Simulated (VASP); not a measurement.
CdAu: single point with PBEsol

Crystal: CdAu.

```
Cd Au
1.0
     3.31722    0.00000    0.00000
     0.00000    3.31722    0.00000
     0.00000    0.00000    3.31722
Cd Au
1 1
Direct
  0.50000 0.50000 0.50000
  0.00000 0.00000 0.00000
```

- Program: VASP 6.6.1
- Task: single point
- Functional: PBEsol
- Potentials or basis: VASP PAW PBE potentials, release 64 (Cd, Au)
- Cutoff: 520 eV
- k mesh: 10 × 10 × 10
- Occupations: fermi-dirac, width 0.08 eV
- Spin: no spin polarisation

```json
{"Pressure": "0.5 GPa"}
```

Levels at points of the mesh, in eV from the Fermi level:
```tsv
k point	band 10	band 11	band 12	band 13	band 14	band 15
(0.00, 0.00, 0.00)	-3.63	-3.63	4.83	4.83	4.83	8.30
(0.50, 0.00, 0.00)	-4.62	-3.86	-2.61	10.63	10.63	11.01
(0.50, 0.50, 0.00)	-3.23	-1.70	-1.70	0.49	2.50	11.07
(0.50, 0.50, 0.50)	-3.19	2.01	2.28	3.96	3.96	3.96
```

Wall time 26 s on 1 thread of Intel(R) Xeon(R) Platinum 8488C (Sapphire Rapids), on a shared host, peak memory 0.18 GiB.

Caveat: the PAW data sets were made with another functional, which shifts forces and pressure a little; spin-orbit coupling is left out, which moves the levels of the heavy elements.
